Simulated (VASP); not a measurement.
# Cd16S16O (a cell with a defect) in VASP: further runs

The runs below take Cd16S16O (a cell with a defect) through single point, with PBE.

All numbers are computed with VASP 6.6.1; they aren't measurements. Logs are shortened: lines on timing, memory, paths and dates and some standing lists are left out, and cuts for length are marked.

### Step 1. The cell of the first run

The cell holds a defect, 33 atoms: a = 8.328 Å, b = 8.328 Å, c = 13.535 Å, α = 90.00°, β = 90.00°, γ = 120.00°.

### Step 2. Single point, PBE

INCAR reads:

```
SYSTEM = Cd16S16O
PREC = Accurate ; ENCUT = 520
EDIFF = 1E-6 ; ISMEAR = -1
SIGMA = 0.01 ; LREAL = Auto
LASPH = .True. ; NELM = 80
ALGO = Normal ; ISIF = 2
LWAVE = .False. ; LCHARG = .True.
GGA = PE ; LELF = .True.
LVHAR = .True. ; NBANDS = 169
NELECT = 296.0
```

KPOINTS reads:

```
Automatic mesh
0
Gamma
  1 1 1
  0.25 0.25 0.25
```

POSCAR reads:

```
Cd16S16O
1.0
    8.3277842500     -0.0000000600      0.0000000000
   -4.1638920700      7.2120727400      0.0000000000
    0.0000000000      0.0000000000     13.5350132800
Cd S O
16 16 1
Direct
    0.3397098781      0.1602888742      0.2484812486
    0.1677268261      0.3438484468     -0.0000846693
    0.3499818850      0.1487098175      0.7475208033
    0.1586706245      0.3257163501      0.5017638963
    0.3259988386      0.6781484597      0.2628849286
    0.0925197671      0.8887220410      0.0040391538
    0.3446162859      0.6504738915      0.7653563233
    0.1564149216      0.8259344053      0.5061699504
    0.8678033290      0.1351951217      0.2111734906
    0.6700341547      0.3281948374      0.0056039103
    0.8482273042      0.1174720613      0.7558734364
    0.6654338079      0.3203412005      0.4919724024
    0.8254042214      0.6496084022      0.2496982404
    0.6710313105      0.8818283272     -0.0040924969
    0.8437469511      0.5994436283      0.7617639367
    0.6714203284      0.8405697306      0.5063227393
    0.3279152777      0.1552071173      0.4390240244
    0.2045463958      0.3592187857      0.1954401481
    0.3502468013      0.1883251972      0.9331993799
    0.1843894377      0.3213581025      0.6890461655
    0.3335038019      0.6646982349      0.4501488010
    0.1566207055      0.8296275183      0.1890439963
    0.3397144700      0.7150797290      0.9459598402
    0.1678665819      0.8105898569      0.6930520721
    0.8377766237      0.1579161902      0.4294829920
    0.6769806019      0.3131309295      0.1924830029
    0.9109969683      0.3322296018      0.8945658752
    0.6709070113      0.2892447311      0.6772840049
    0.8280705629      0.6578806427      0.4404889657
    0.6427771812      0.7997886664      0.1967054590
    0.7834966636      0.6538709768      0.9363213569
    0.6752849252      0.7954245953      0.6928589434
   -0.0528061094      0.0548172503      0.0446057930
```

Potentials or basis: VASP PAW PBE potentials, release 64 (Cd, S, O).

Launch:

```bash
$ cat potpaw_PBE.64/Cd/POTCAR potpaw_PBE.64/S/POTCAR potpaw_PBE.64/O/POTCAR > POTCAR
$ mpirun -np 1 vasp_std > vasp.out
```

OUTCAR:

```text
SYSTEM = Cd16S16O
   PREC = Accurate
   ENCUT = 520
   EDIFF = 1E-6
   ISMEAR = -1
   LREAL = Auto
   LASPH = .True.
   NELM = 80
   ISIF = 2
   GGA = PE
   NELECT = 296.0

 ion  position               nearest neighbor table
   1  0.340  0.160  0.248-  22 2.52  18 2.53  26 2.55  17 2.58
   2  0.168  0.344  1.000-  33 2.26  27 2.53  19 2.60  18 2.66  23 2.78   6 3.52   9 3.62
   3  0.350  0.149  0.748-  28 2.51  19 2.53  24 2.55  20 2.56
   4  0.159  0.326  0.502-  25 2.51  21 2.54  20 2.55  17 2.59
   5  0.326  0.678  0.263-  30 2.47  18 2.49  22 2.52  21 2.54
   6  0.093  0.889  0.004-  33 2.31  31 2.50  19 2.53  22 2.66  23 3.15  14 3.48   2 3.52
   7  0.345  0.650  0.765-  23 2.51  32 2.58  20 2.59  24 2.62
   8  0.156  0.826  0.506-  29 2.53  24 2.54  17 2.54  21 2.56
   9  0.868  0.135  0.211-  30 2.47  18 2.48  33 2.53  26 2.67  25 2.98  14 3.49   2 3.62
  10  0.670  0.328  0.006-  27 2.49  19 2.51  26 2.53  31 2.56  14 3.72
  11  0.848  0.117  0.756-  27 2.46  32 2.48  20 2.60  28 2.73  14 3.70
  12  0.665  0.320  0.492-  28 2.52  29 2.53  17 2.54  25 2.56
  13  0.825  0.650  0.250-  30 2.51  22 2.53  26 2.55  29 2.58
  14  0.671  0.882  0.996-  33 2.12  23 2.48  31 2.63  30 2.78   6 3.48   9 3.49  11 3.70  10 3.72

  15  0.844  0.599  0.762-  31 2.50  28 2.52  24 2.55  32 2.79  27 3.12
  16  0.671  0.841  0.506-  25 2.51  21 2.55  32 2.56  29 2.61
  17  0.328  0.155  0.439-  12 2.54   8 2.54   1 2.58   4 2.59
  18  0.205  0.359  0.195-   9 2.48   5 2.49   1 2.53   2 2.66
  19  0.350  0.188  0.933-  10 2.51   6 2.53   3 2.53   2 2.60
  20  0.184  0.321  0.689-   4 2.55   3 2.56   7 2.59  11 2.60
  21  0.334  0.665  0.450-   5 2.54   4 2.54  16 2.55   8 2.56
[... 10 lines left out ...]
  32  0.675  0.795  0.693-  11 2.48  16 2.56   7 2.58  15 2.79
  33  0.947  0.055  0.045-  14 2.12   2 2.26   6 2.31   9 2.53

  LATTYP: Found a hexagonal cell.
 ALAT       =     8.3277842500
 C/A-ratio  =     1.6252838539

  Lattice vectors:

 A1 = (   8.3277842500,  -0.0000000600,   0.0000000000)
 A2 = (  -4.1638920700,   7.2120727400,   0.0000000000)
 A3 = (   0.0000000000,   0.0000000000,  13.5350132800)

Analysis of symmetry for initial positions (statically):
=====================================================================
 Subroutine PRICEL returns:
 Original cell was already a primitive cell.

 Routine SETGRP: Setting up the symmetry group for a
 hexagonal supercell.

 Subroutine GETGRP returns: Found  1 space group operations
 (whereof  1 operations were pure point group operations)
 out of a pool of 24 trial point group operations.

The static configuration has the point symmetry C_1 .

Analysis of symmetry for dynamics (positions and initial velocities):
=====================================================================
 Subroutine PRICEL returns:
 Original cell was already a primitive cell.

 Routine SETGRP: Setting up the symmetry group for a
 hexagonal supercell.

 Subroutine GETGRP returns: Found  1 space group operations
 (whereof  1 operations were pure point group operations)
 out of a pool of 24 trial point group operations.

The dynamic configuration has the point symmetry C_1 .

 Subroutine INISYM returns: Found  1 space group operations
 (whereof  1 operations are pure point group operations),
 and found     1 'primitive' translations

----------------------------------------------------------------------------------------

                                     Primitive cell

  volume of cell :     812.9208

  direct lattice vectors                    reciprocal lattice vectors
     8.327784250 -0.000000060  0.000000000     0.120079961  0.069328196  0.000000000
    -4.163892070  7.212072740  0.000000000     0.000000001  0.138656395  0.000000000
     0.000000000  0.000000000 13.535013280     0.000000000  0.000000000  0.073882454

  length of vectors
     8.327784250  8.327784242 13.535013280     0.138656395  0.138656395  0.073882454

  position of ions in fractional coordinates (direct lattice)
     0.339709878  0.160288874  0.248481249
     0.167726826  0.343848447  0.999915331
     0.349981885  0.148709817  0.747520803
     0.158670624  0.325716350  0.501763896
     0.325998839  0.678148460  0.262884929
     0.092519767  0.888722041  0.004039154
[... 25 lines left out ...]
     0.675284925  0.795424595  0.692858943
     0.947193891  0.054817250  0.044605793

  ion indices of the primitive-cell ions
   primitive index   ion index
                 1           1
                 2           2
                 3           3
                 4           4
                 5           5
                 6           6
[... 25 lines left out ...]
                32          32
                33          33

----------------------------------------------------------------------------------------

 KPOINTS: Automatic mesh

Automatic generation of k-mesh.
 Grid dimensions read from file:
 generate k-points for:    1    1    1

 Generating k-lattice:

  Cartesian coordinates                     Fractional coordinates (reciprocal lattice)
     0.120079961  0.069328196  0.000000000     1.000000000  0.000000000  0.000000000
     0.000000001  0.138656395  0.000000000     0.000000000  1.000000000  0.000000000
     0.000000000  0.000000000  0.073882454     0.000000000  0.000000000  1.000000000

  Length of vectors
     0.138656395  0.138656395  0.073882454

  Shift w.r.t. Gamma in fractional coordinates (k-lattice)
     0.250000000  0.250000000  0.250000000

 Subroutine IBZKPT returns following result:
 ===========================================

 Found      6 irreducible k-points:

 Following reciprocal coordinates:
            Coordinates               Weight
  0.250000  0.250000  0.250000      2.000000
 -0.250000  0.500000  0.250000      2.000000
  0.500000  0.250000  0.250000      2.000000
 -0.250000 -0.250000  0.250000      2.000000
  0.250000  0.500000  0.250000      2.000000
  0.500000 -0.250000  0.250000      2.000000
   k-points           NKPTS =      6   k-points in BZ     NKDIM =      6   number of bands    NBANDS=    169
   number of dos      NEDOS =    301   number of ions     NIONS =     33
   total plane-waves  NPLWV = 442368
   dimension x,y,z NGX =    64 NGY =   64 NGZ =  108
   dimension x,y,z NGXF=   128 NGYF=  128 NGZF=  216
   ions per type =              16  16   1
   NGX,Y,Z   is equivalent  to a cutoff of  12.78, 12.78, 13.27 a.u.
   NGXF,Y,Z  is equivalent  to a cutoff of  25.55, 25.55, 26.53 a.u.
 SYSTEM =  Cd16S16O
   PREC   = accura    normal or accurate (medium, high low for compatibility)
   ISTART =      0    job   : 0-new  1-cont  2-samecut
   ICHARG =      2    charge: 1-file 2-atom 10-const
   ISPIN  =      1    spin polarized calculation?
   LNONCOLLINEAR =      F non collinear calculations
   LSORBIT =      F    spin-orbit coupling
   LASPH  =      T    aspherical Exc in radial PAW
   ENCUT  =  520.0 eV  38.22 Ry    6.18 a.u.  15.48 15.48 25.17*2*pi/ulx,y,z
   NELM   =     80;   NELMIN=  2; NELMDL= -5     # of ELM steps
   EDIFF  = 0.1E-05   stopping-criterion for ELM
   LREAL  =      T    real-space projection
   EDIFFG = 0.1E-04   stopping-criterion for IOM
   NSW    =      0    number of steps for IOM
[... 5 lines left out ...]
   TEBEG  =    0.0;   TEEND  =   0.0 temperature during run
   PSTRESS=    0.0 pullay stress
   NELECT =     296.0000    total number of electrons
   NUPDOWN=      -1.0000    fix difference up-down
   EMIN   =  10.00;   EMAX   =-10.00  energy-range for DOS
   EFERMI =   0.00;   METHOD = LEGACY
   ISMEAR =    -1;   SIGMA  =   0.01  broadening in eV -4-tet -1-fermi 0-gaus
   EFERMI_NEDOS =   21; number of points for ismear=-14 and -15
   IALGO  =     38    algorithm
   IMIX   =      4    mixing-type and parameters
     AMIX     =   0.40;   BMIX     =  1.00
     AMIX_MAG =   1.60;   BMIX_MAG =  1.00
  volume/ion in A,a.u.               =      24.63       166.24
  Fermi-wavevector in a.u.,A,eV,Ry     =   1.169022  2.209131 18.593888  1.366612
  Thomas-Fermi vector in A             =   2.305501
   LORBIT       =      0    0 simple, 1 ext, 2 COOP (PROOUT), +10 PAW based schemes
   GGA     = PE    functional components
   LHFCALC =     F    Hartree Fock is set to
   AEXX    =    0.0000 exact exchange contribution
   IVDW    =     0    specifies the selected vdW correction
   LEPSILON=     F    determine dielectric tensor
   LRPA    =     F    only Hartree local field effects (RPA)
 non-spin polarized calculation
  energy-cutoff  :      520.00
  volume of cell :      812.92
 maximum number of plane-waves:     21888
 NGX is ok and might be reduce to    64
   NGX = 31   NGY = 31   NGZ = 51

 number of electron     295.9999996 magnetization

 Free energy of the ion-electron system (eV)
  ---------------------------------------------------
  ext. energy  EPLUGINS =         0.00000000
  ---------------------------------------------------
  free energy    TOTEN  =       -99.06145834 eV

  energy without entropy =      -99.06145834  energy(sigma->0) =      -99.06145834

 E-fermi :   2.1009     XC(G=0):  -9.2064

 val. band max:        1.8131580833   @ k =   0.5000   0.2500   0.2500
 cond. band min:       3.9209313840   @ k =   0.5000   0.2500   0.2500
 fundamental gap:      2.1077733007
 Fermi energy:         2.1009435167

 k-point     1 :       0.2500    0.2500    0.2500
  band No.  band energies     occupation
      1     -14.2415      2.00000
      2     -11.0571      2.00000
      3     -10.9462      2.00000
      4     -10.9027      2.00000
      5     -10.8690      2.00000
      6     -10.8234      2.00000
[... 152 lines left out ...]
    159       5.3883      0.00000
    160       5.5283      0.00000
[... 813 lines left out ...]
    159       5.3397      0.00000
    160       5.4244      0.00000
 [bands above 160 left out]

------------------------ aborting loop because EDIFF is reached ----------------------------------------

  FORCE on cell =-STRESS in cart. coord.  units (eV):
  Direction    XX          YY          ZZ          XY          YZ          ZX
  --------------------------------------------------------------------------------------
  -------------------------------------------------------------------------------------
  Total       18.8875262     19.0826472     24.6571204      1.5739061      0.8424943      0.4968019
  in kB       37.2252322     37.6097941     48.5964662      3.1019954      1.6604635      0.9791418
  external PRESSURE =      41.1438308 kB  Pullay stress =       0.0000000 kB

 VOLUME and BASIS-vectors are now :
 -----------------------------------------------------------------------------
  energy-cutoff  :      520.00
  volume of cell :      812.92
      direct lattice vectors                 reciprocal lattice vectors
     8.327784250 -0.000000060  0.000000000     0.120079961  0.069328196  0.000000000
    -4.163892070  7.212072740  0.000000000     0.000000001  0.138656395  0.000000000
     0.000000000  0.000000000 13.535013280     0.000000000  0.000000000  0.073882454

 POSITION                                       TOTAL-FORCE (eV/Angst)
 -----------------------------------------------------------------------------------
      2.16161      1.15601      3.36320        -0.056386      0.050033      0.010785
     -0.03496      2.47986     13.53387         0.033473      0.112843     -0.001481
      2.29536      1.07251     10.11770        -0.108930      0.021270      0.004082
     -0.03487      2.34909      6.79138         0.091313     -0.056330     -0.019526
     -0.10889      4.89086      3.55815        -0.080217      0.062589      0.026370
     -2.93006      6.40953      0.05467         0.061997     -0.027147      0.107440
[... 25 lines left out ...]
      2.31156      5.73666      9.37786         0.091020     -0.051687     -0.044305
      7.65977      0.39535      0.60374         0.038331      0.089742      0.371756
 -----------------------------------------------------------------------------------
    total drift:                               -0.005474     -0.000596      0.002823

  FREE ENERGIE OF THE ION-ELECTRON SYSTEM (eV)
  ---------------------------------------------------
  free  energy   TOTEN  =       -99.0614583415 eV

  energy  without entropy=      -99.0614583415  energy(sigma->0) =      -99.06145834
```

Wall time 25 min (1 thread of Intel Xeon Platinum 8259CL at 2.50GHz (Skylake/Cascade Lake), shared host); peak memory 1.2 GiB.

What came out:

```
Free energy   : -99.0615 eV
Largest force : 0.384 eV/Å
```

Forces in eV/Å, atoms in the order of the input:
```
Cd  -0.056  0.050  0.011
Cd   0.033  0.113 -0.001
Cd  -0.109  0.021  0.004
Cd   0.091 -0.056 -0.020
Cd  -0.080  0.063  0.026
Cd   0.062 -0.027  0.107
Cd  -0.050  0.019 -0.011
Cd   0.075 -0.042 -0.010
Cd   0.000  0.010 -0.165
Cd   0.001  0.007  0.005
Cd  -0.173  0.096 -0.146
Cd   0.130 -0.077 -0.028
Cd  -0.070  0.037  0.005
Cd  -0.098 -0.110 -0.041
Cd  -0.073  0.071  0.012
Cd   0.095 -0.048 -0.026
S   -0.068  0.049  0.005
S    0.061 -0.056  0.030
S   -0.015 -0.001 -0.016
S   -0.014 -0.045 -0.062
S   -0.084  0.029  0.023
S    0.062 -0.028  0.028
S    0.006  0.035  0.131
S    0.063 -0.022  0.005
S   -0.034 -0.006 -0.130
S    0.176 -0.095 -0.009
S   -0.121 -0.125 -0.045
S    0.095 -0.049 -0.029
S   -0.070  0.030  0.014
S    0.056 -0.040  0.025
S   -0.019  0.160 -0.018
S    0.091 -0.052 -0.044
O    0.038  0.090  0.372
```

Caveat: the k points lie up to 0.87 Å⁻¹ apart; the cell carries a net charge on a neutralising background, which shifts energy and pressure; the cell is charged against a uniform background, so pressure and absolute levels hang on convention.

### Step 3. Single point, PBE

INCAR reads:

```
SYSTEM = Cd16S16O
PREC = Accurate ; ENCUT = 520
EDIFF = 1E-6 ; ISMEAR = -1
SIGMA = 0.01 ; LREAL = Auto
LASPH = .TRUE. ; NELM = 100
ALGO = Normal ; ISIF = 2
LWAVE = .FALSE. ; LCHARG = .FALSE.
GGA = PE ; NBANDS = 169
NELECT = 296.0
```

KPOINTS is that of step 2.

POSCAR reads:

```
Cd16S16O
1.0
    8.3277842500     -0.0000000600      0.0000000000
   -4.1638920700      7.2120727400      0.0000000000
    0.0000000000      0.0000000000     13.5350132800
Cd S O
16 16 1
Direct
    0.3246818083      0.1539646173      0.2444985410
    0.1677278643      0.3378659780     -0.0083334237
    0.3655202695      0.1541795351      0.7477364662
    0.1664222119      0.3320612668      0.5070253614
    0.3304256510      0.6699591357      0.2491756698
    0.0976383311      0.8626145673     -0.0195617835
    0.3451029933      0.6524218751      0.7630353799
    0.1584737551      0.8239563332      0.5063323440
    0.8448117220      0.1579946697      0.2533457433
    0.6799829279      0.3106190303      0.0066118886
    0.8894931952      0.0915718792      0.7959726952
    0.6538685776      0.3324594920      0.4967949318
    0.8300642609      0.6613046238      0.2459574240
    0.6678766820      0.8708585266     -0.0056994403
    0.8352091259      0.5917495849      0.7636969973
    0.6689639106      0.8389787871      0.5128640701
    0.3215916567      0.1536775986      0.4350716086
    0.1713988688      0.3384859108      0.1869373858
    0.3615841487      0.1854982707      0.9356536073
    0.1898500815      0.3197807474      0.6922955158
    0.3371291938      0.6657531327      0.4416322966
    0.1565784407      0.8270023368      0.1806836794
    0.3370941048      0.7135850130      0.9458649752
    0.1658462542      0.8112990843      0.6931008345
    0.8361535496      0.1652207476      0.4411692753
    0.6658824460      0.3206058956      0.1946931226
    0.9279376793      0.3688978400      0.8876492953
    0.6792422328      0.2862993920      0.6755437036
    0.8294183388      0.6654668114      0.4370800292
    0.6623570572      0.8313550426      0.1907599163
    0.7620953441      0.6307403169      0.9432592888
    0.6817387192      0.8013406477      0.6981286833
   -0.0474458789      0.0404969567     -0.0437743198
```

Potentials or basis: VASP PAW PBE potentials, release 64 (Cd, S, O).

Launch:

```bash
$ cat potpaw_PBE.64/Cd/POTCAR potpaw_PBE.64/S/POTCAR potpaw_PBE.64/O/POTCAR > POTCAR
$ mpirun -np 1 vasp_std > vasp.out
```

Run time: 24 min. Hardware: 1 thread of Intel Xeon Platinum 8259CL at 2.50GHz (Skylake/Cascade Lake), shared host; peak memory 1.2 GiB.

The run converged. Its results:

```yaml
Free_energy: -98.6997 eV
Largest_force: 0.164 eV/Å
```

Forces in eV/Å, atoms in the order of the input:
```
Cd  -0.083  0.052 -0.001
Cd   0.030  0.095 -0.037
Cd  -0.080  0.024  0.027
Cd   0.085 -0.037  0.012
Cd  -0.087  0.062  0.010
Cd   0.090 -0.055  0.024
Cd  -0.048  0.018 -0.007
Cd   0.078 -0.040 -0.009
Cd  -0.082  0.060  0.009
Cd   0.004 -0.004 -0.018
Cd  -0.058  0.041 -0.053
Cd   0.089 -0.056  0.001
Cd  -0.080  0.042 -0.005
Cd  -0.084 -0.122  0.044
Cd  -0.083  0.054  0.048
Cd   0.081 -0.034  0.002
S   -0.065  0.045 -0.005
S    0.067 -0.071 -0.022
S    0.040 -0.082  0.016
S   -0.012 -0.030 -0.056
S   -0.068  0.018 -0.023
S    0.064 -0.024 -0.035
S    0.009  0.053  0.147
S    0.047 -0.006  0.027
S   -0.078  0.026 -0.016
S    0.111 -0.045  0.015
S   -0.101 -0.075 -0.086
S    0.141 -0.082 -0.023
S   -0.075  0.049  0.008
S    0.051 -0.041 -0.017
S   -0.046  0.111  0.030
S    0.058 -0.016 -0.026
O    0.083  0.070  0.019
```

Levels at points of the mesh, in eV from the Fermi level:
```csv
k point,band 145,band 146,band 147,band 148,band 149,band 150,band 151,band 152
"(0.25, 0.25, 0.25)",-1.44,-1.00,-0.75,-0.32,1.48,1.94,2.10,2.22
```

Caveat: the k points lie up to 0.87 Å⁻¹ apart; the cell carries a net charge on a neutralising background, which shifts energy and pressure; the cell is charged against a uniform background, so pressure and absolute levels hang on convention.

(Part 1 of 2 ends here.)
